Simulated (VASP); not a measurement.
# LaBi (Fm-3m) in VASP: further runs

The runs below take LaBi through single point, with PBEsol.

Everything below comes from runs of VASP 6.6.1. Logs are shortened: lines on timing, memory, paths and dates and some standing lists are left out, and cuts for length are marked.

## Step 1: The cell of the first run

The structure is cubic, space group Fm-3m (No. 225). The conventional cell has a = 6.685 Å, b = 6.685 Å, c = 6.685 Å, α = 90.00°, β = 90.00°, γ = 90.00°. Within 4.4 Å of La (site symmetry m-3m) lie 6 Bi at 3.34 Å. Bi (site symmetry m-3m) has 6 La at 3.34 Å within 4.4 Å.

## Step 2: Single point, PBEsol (37.35 Å³/atom)

File INCAR:

```
SYSTEM = LaBi
ALGO     = Fast           ! electronic algorithm
EDIFF    = 1E-6           ! SCF threshold, eV
ENCUT    = 520            ! plane-wave cutoff, eV
GGA      = PS             ! functional
ISIF     = 2              ! what is computed and relaxed
ISMEAR   = 0              ! smearing method
LASPH    = .TRUE.         ! aspherical terms in the spheres
LCHARG   = .FALSE.        ! write CHGCAR
LREAL    = .FALSE.        ! projectors in reciprocal space
LWAVE    = .FALSE.        ! write WAVECAR
NBANDS   = 20             ! bands
NELM     = 60             ! most SCF steps
PREC     = Accurate       ! precision mode
SIGMA    = 0.1            ! smearing width, eV
```

File KPOINTS:

```
k-points
0
G
  12 12 12
  0 0 0
```

File POSCAR:

```
LaBi
1.0
    0.0000000000      3.3427266168      3.3427266168
    3.3427266168      0.0000000000      3.3427266168
    3.3427266168      3.3427266168      0.0000000000
La Bi
1 1
Direct
    0.0000000000      0.0000000000      0.0000000000
    0.5000000000      0.5000000000      0.5000000000
```

Potentials or basis: VASP PAW PBE potentials, release 64 (La, Bi_d).

Launch:

```
$ cat potpaw_PBE.64/La/POTCAR potpaw_PBE.64/Bi_d/POTCAR > POTCAR
$ mpirun -np 1 vasp_std > vasp.out
```

OUTCAR:

```text
SYSTEM = LaBi
   EDIFF = 1E-6
   ENCUT = 520
   GGA = PS
   ISIF = 2
   ISMEAR = 0
   LASPH = .TRUE.
   LREAL = .FALSE.
   NELM = 60
   PREC = Accurate

 ion  position               nearest neighbor table
   1  0.000  0.000  0.000-   2 3.34   2 3.34   2 3.34   2 3.34   2 3.34   2 3.34
   2  0.500  0.500  0.500-   1 3.34   1 3.34   1 3.34   1 3.34   1 3.34   1 3.34

  LATTYP: Found a face centered cubic cell.
 ALAT       =     6.6854532336

  Lattice vectors:

 A1 = (   0.0000000000,   3.3427266168,   3.3427266168)
 A2 = (   3.3427266168,   0.0000000000,   3.3427266168)
 A3 = (   3.3427266168,   3.3427266168,   0.0000000000)

Analysis of symmetry for initial positions (statically):
=====================================================================
 Subroutine PRICEL returns:
 Original cell was already a primitive cell.

 Routine SETGRP: Setting up the symmetry group for a
 face centered cubic supercell.

 Subroutine GETGRP returns: Found 48 space group operations
 (whereof 48 operations were pure point group operations)
 out of a pool of 48 trial point group operations.

The static configuration has the point symmetry O_h .

Analysis of symmetry for dynamics (positions and initial velocities):
=====================================================================
 Subroutine PRICEL returns:
 Original cell was already a primitive cell.

 Routine SETGRP: Setting up the symmetry group for a
 face centered cubic supercell.

 Subroutine GETGRP returns: Found 48 space group operations
 (whereof 48 operations were pure point group operations)
 out of a pool of 48 trial point group operations.

The dynamic configuration has the point symmetry O_h .

 Subroutine INISYM returns: Found 48 space group operations
 (whereof 48 operations are pure point group operations),
 and found     1 'primitive' translations

----------------------------------------------------------------------------------------

                                     Primitive cell

  volume of cell :      74.7021

  direct lattice vectors                    reciprocal lattice vectors
     0.000000000  3.342726617  3.342726617    -0.149578490  0.149578490  0.149578490
     3.342726617  0.000000000  3.342726617     0.149578490 -0.149578490  0.149578490
     3.342726617  3.342726617  0.000000000     0.149578490  0.149578490 -0.149578490

  length of vectors
     4.727329317  4.727329317  4.727329317     0.259077544  0.259077544  0.259077544

  position of ions in fractional coordinates (direct lattice)
     0.000000000  0.000000000  0.000000000
     0.500000000  0.500000000  0.500000000

  ion indices of the primitive-cell ions
   primitive index   ion index
                 1           1
                 2           2

----------------------------------------------------------------------------------------

 KPOINTS: k-points

Automatic generation of k-mesh.
 Grid dimensions read from file:
 generate k-points for:   12   12   12

 Generating k-lattice:

  Cartesian coordinates                     Fractional coordinates (reciprocal lattice)
    -0.012464874  0.012464874  0.012464874     0.083333333  0.000000000  0.000000000
     0.012464874 -0.012464874  0.012464874     0.000000000  0.083333333  0.000000000
     0.012464874  0.012464874 -0.012464874     0.000000000  0.000000000  0.083333333

  Length of vectors
     0.021589795  0.021589795  0.021589795

  Shift w.r.t. Gamma in fractional coordinates (k-lattice)
     0.000000000  0.000000000  0.000000000

 Subroutine IBZKPT returns following result:
 ===========================================

 Found     72 irreducible k-points:

 Following reciprocal coordinates:
            Coordinates               Weight
  0.000000  0.000000  0.000000      1.000000
  0.083333  0.000000  0.000000      8.000000
  0.166667  0.000000  0.000000      8.000000
  0.250000  0.000000  0.000000      8.000000
  0.333333  0.000000  0.000000      8.000000
  0.416667  0.000000  0.000000      8.000000
[... 16 lines left out ...]
  0.500000  0.166667  0.000000     24.000000
 -0.416667  0.166667  0.000000     24.000000
 [... further k-points ...]
   k-points           NKPTS =     72   k-points in BZ     NKDIM =     72   number of bands    NBANDS=     20
   number of dos      NEDOS =    301   number of ions     NIONS =      2
   total plane-waves  NPLWV =  46656
   dimension x,y,z NGX =    36 NGY =   36 NGZ =   36
   dimension x,y,z NGXF=    72 NGYF=   72 NGZF=   72
   ions per type =               1   1
   NGX,Y,Z   is equivalent  to a cutoff of  12.66, 12.66, 12.66 a.u.
   NGXF,Y,Z  is equivalent  to a cutoff of  25.32, 25.32, 25.32 a.u.
 SYSTEM =  LaBi
   PREC   = accura    normal or accurate (medium, high low for compatibility)
   ISTART =      0    job   : 0-new  1-cont  2-samecut
   ICHARG =      2    charge: 1-file 2-atom 10-const
   ISPIN  =      1    spin polarized calculation?
   LNONCOLLINEAR =      F non collinear calculations
   LSORBIT =      F    spin-orbit coupling
   LASPH  =      T    aspherical Exc in radial PAW
   ENCUT  =  520.0 eV  38.22 Ry    6.18 a.u.   8.79  8.79  8.79*2*pi/ulx,y,z
   NELM   =     60;   NELMIN=  2; NELMDL= -5     # of ELM steps
   EDIFF  = 0.1E-05   stopping-criterion for ELM
   LREAL  =      F    real-space projection
   EDIFFG = 0.1E-04   stopping-criterion for IOM
   NSW    =      0    number of steps for IOM
   IBRION =     -1    ionic relax: 0-MD 1-quasi-New 2-CG
   NFREE  =      0    steps in history (QN), initial steepest desc. (CG)
   ISIF   =      2    stress and relaxation
   ISYM   =      2    0-nonsym 1-usesym 2-fastsym
   POTIM  = 0.5000    time-step for ionic-motion
   TEBEG  =    0.0;   TEEND  =   0.0 temperature during run
   PSTRESS=    0.0 pullay stress
   NELECT =      26.0000    total number of electrons
   NUPDOWN=      -1.0000    fix difference up-down
   EMIN   =  10.00;   EMAX   =-10.00  energy-range for DOS
   EFERMI =   0.00;   METHOD = LEGACY
   ISMEAR =     0;   SIGMA  =   0.10  broadening in eV -4-tet -1-fermi 0-gaus
   EFERMI_NEDOS =   21; number of points for ismear=-14 and -15
   IALGO  =     68    algorithm
   IMIX   =      4    mixing-type and parameters
     AMIX     =   0.40;   BMIX     =  1.00
     AMIX_MAG =   1.60;   BMIX_MAG =  1.00
  volume/ion in A,a.u.               =      37.35       252.06
  Fermi-wavevector in a.u.,A,eV,Ry     =   1.151565  2.176142 18.042710  1.326102
  Thomas-Fermi vector in A             =   2.288222
   LORBIT       =      0    0 simple, 1 ext, 2 COOP (PROOUT), +10 PAW based schemes
   GGA     = PS    functional components
   LHFCALC =     F    Hartree Fock is set to
   AEXX    =    0.0000 exact exchange contribution
   IVDW    =     0    specifies the selected vdW correction
   LEPSILON=     F    determine dielectric tensor
   LRPA    =     F    only Hartree local field effects (RPA)
 non-spin polarized calculation
 RMM-DIIS sequential band-by-band and
 Gauss-broadening in eV      SIGMA  =   0.10
  energy-cutoff  :      520.00
  volume of cell :       74.70
 maximum number of plane-waves:      2044
   NGX = 17   NGY = 17   NGZ = 17

 number of electron      26.0000007 magnetization

 Free energy of the ion-electron system (eV)
  ---------------------------------------------------
  ext. energy  EPLUGINS =         0.00000000
  ---------------------------------------------------
  free energy    TOTEN  =       -11.74065285 eV

  energy without entropy =      -11.73943144  energy(sigma->0) =      -11.74004214

 E-fermi :   6.3438     XC(G=0):  -9.4843

 val. band max:        6.3417018562   @ k =   0.3333   0.3333   0.0000
 cond. band min:       6.3575783150   @ k =   0.0833   0.0833   0.0000
 fundamental gap:      0.0158764588
 Fermi energy:         6.3437564328

 k-point     1 :       0.0000    0.0000    0.0000
  band No.  band energies     occupation
      1     -26.5653      2.00000
      2     -15.2879      2.00000
      3     -15.2879      2.00000
      4     -15.2423      2.00000
      5     -15.2423      2.00000
      6     -15.2423      2.00000
[... 12 lines left out ...]
     19       8.3260      0.00000
     20       8.3303      0.00000

 k-point     2 :       0.0833    0.0000    0.0000
  band No.  band energies     occupation
      1     -26.5645      2.00000
      2     -15.2889      2.00000
      3     -15.2889      2.00000
      4     -15.2423      2.00000
      5     -15.2420      2.00000
      6     -15.2420      2.00000
[... 12 lines left out ...]
     19       8.3087      0.00000
     20       8.3505      0.00000

 k-point     3 :       0.1667    0.0000    0.0000
  band No.  band energies     occupation
      1     -26.5623      2.00000
      2     -15.2916      2.00000
      3     -15.2916      2.00000
      4     -15.2422      2.00000
      5     -15.2411      2.00000
      6     -15.2411      2.00000
[... 12 lines left out ...]
     19       8.2455      0.00000
     20       8.3299      0.00000

 k-point     4 :       0.2500    0.0000    0.0000
  band No.  band energies     occupation
      1     -26.5592      2.00000
      2     -15.2954      2.00000
      3     -15.2954      2.00000
      4     -15.2421      2.00000
      5     -15.2399      2.00000
      6     -15.2399      2.00000
[... 12 lines left out ...]
     19       8.2539      0.00000
     20       8.3326      0.00000

 k-point     5 :       0.3333    0.0000    0.0000
  band No.  band energies     occupation
      1     -26.5562      2.00000
      2     -15.2992      2.00000
      3     -15.2992      2.00000
      4     -15.2421      2.00000
      5     -15.2386      2.00000
      6     -15.2386      2.00000
[... 12 lines left out ...]
     19       8.2806      0.00000
     20       8.3338      0.00000
[... 353 lines left out ...]
      6     -15.2378      2.00000
[... 12 lines left out ...]
     19       8.2634      0.00000
     20       8.3645      0.00000

 k-point    22 :       0.4167    0.1667    0.0000
  band No.  band energies     occupation
      1     -26.5542      2.00000
      2     -15.2980      2.00000
      3     -15.2942      2.00000
      4     -15.2422      2.00000
      5     -15.2378      2.00000
      6     -15.2368      2.00000
[... 12 lines left out ...]
     19       8.2842      0.00000
     20       8.3443      0.00000

 k-point    23 :       0.5000    0.1667    0.0000
  band No.  band energies     occupation
      1     -26.5526      2.00000
      2     -15.2982      2.00000
      3     -15.2970      2.00000
      4     -15.2415      2.00000
      5     -15.2377      2.00000
      6     -15.2363      2.00000
[... 12 lines left out ...]
     19       8.2944      0.00000
     20       8.3308      0.00000

 k-point    24 :      -0.4167    0.1667    0.0000
  band No.  band energies     occupation
      1     -26.5524      2.00000
      2     -15.3013      2.00000
      3     -15.2954      2.00000
      4     -15.2409      2.00000
      5     -15.2378      2.00000
      6     -15.2365      2.00000
[... 12 lines left out ...]
     19       8.2957      0.00000
     20       8.3224      0.00000

 [... further k-points ...]
[... 5 lines left out ...]
  --------------------------------------------------------------------------------------
  -------------------------------------------------------------------------------------
  Total       -1.3044037     -1.3044037     -1.3044037      0.0000000     -0.0000000      0.0000000
  in kB      -27.9762838    -27.9762838    -27.9762838      0.0000000     -0.0000000      0.0000000
  external PRESSURE =     -27.9762838 kB  Pullay stress =       0.0000000 kB

 VOLUME and BASIS-vectors are now :
 -----------------------------------------------------------------------------
  energy-cutoff  :      520.00
  volume of cell :       74.70
      direct lattice vectors                 reciprocal lattice vectors
     0.000000000  3.342726617  3.342726617    -0.149578490  0.149578490  0.149578490
     3.342726617  0.000000000  3.342726617     0.149578490 -0.149578490  0.149578490
     3.342726617  3.342726617  0.000000000     0.149578490  0.149578490 -0.149578490

 POSITION                                       TOTAL-FORCE (eV/Angst)
 -----------------------------------------------------------------------------------
      0.00000      0.00000      0.00000         0.000000     -0.000000     -0.000000
      3.34273      3.34273      3.34273        -0.000000      0.000000      0.000000
 -----------------------------------------------------------------------------------
    total drift:                                0.000000      0.000000      0.000000

  FREE ENERGIE OF THE ION-ELECTRON SYSTEM (eV)
  ---------------------------------------------------
  free  energy   TOTEN  =       -11.7406528451 eV

  energy  without entropy=      -11.7394314356  energy(sigma->0) =      -11.74004214
```

Run time: 2.9 min. Hardware: 1 thread of Intel Xeon Platinum 8488C (Sapphire Rapids), shared host; peak memory 0.31 GiB.

Results:

```
Free energy            : -11.7407 eV
Pressure               : -2.8 GPa
Band gap on the k mesh : zero (bands 13 and 14 overlap by 0.43 eV)
```

Caveat: the PAW data sets were made with another functional, which shifts forces and pressure a little; spin-orbit coupling is left out, which moves the levels of the heavy elements.

(Part 1 of 2 ends here.)

The gap in the log of VASP goes by the Fermi energy; the results here count the filled bands.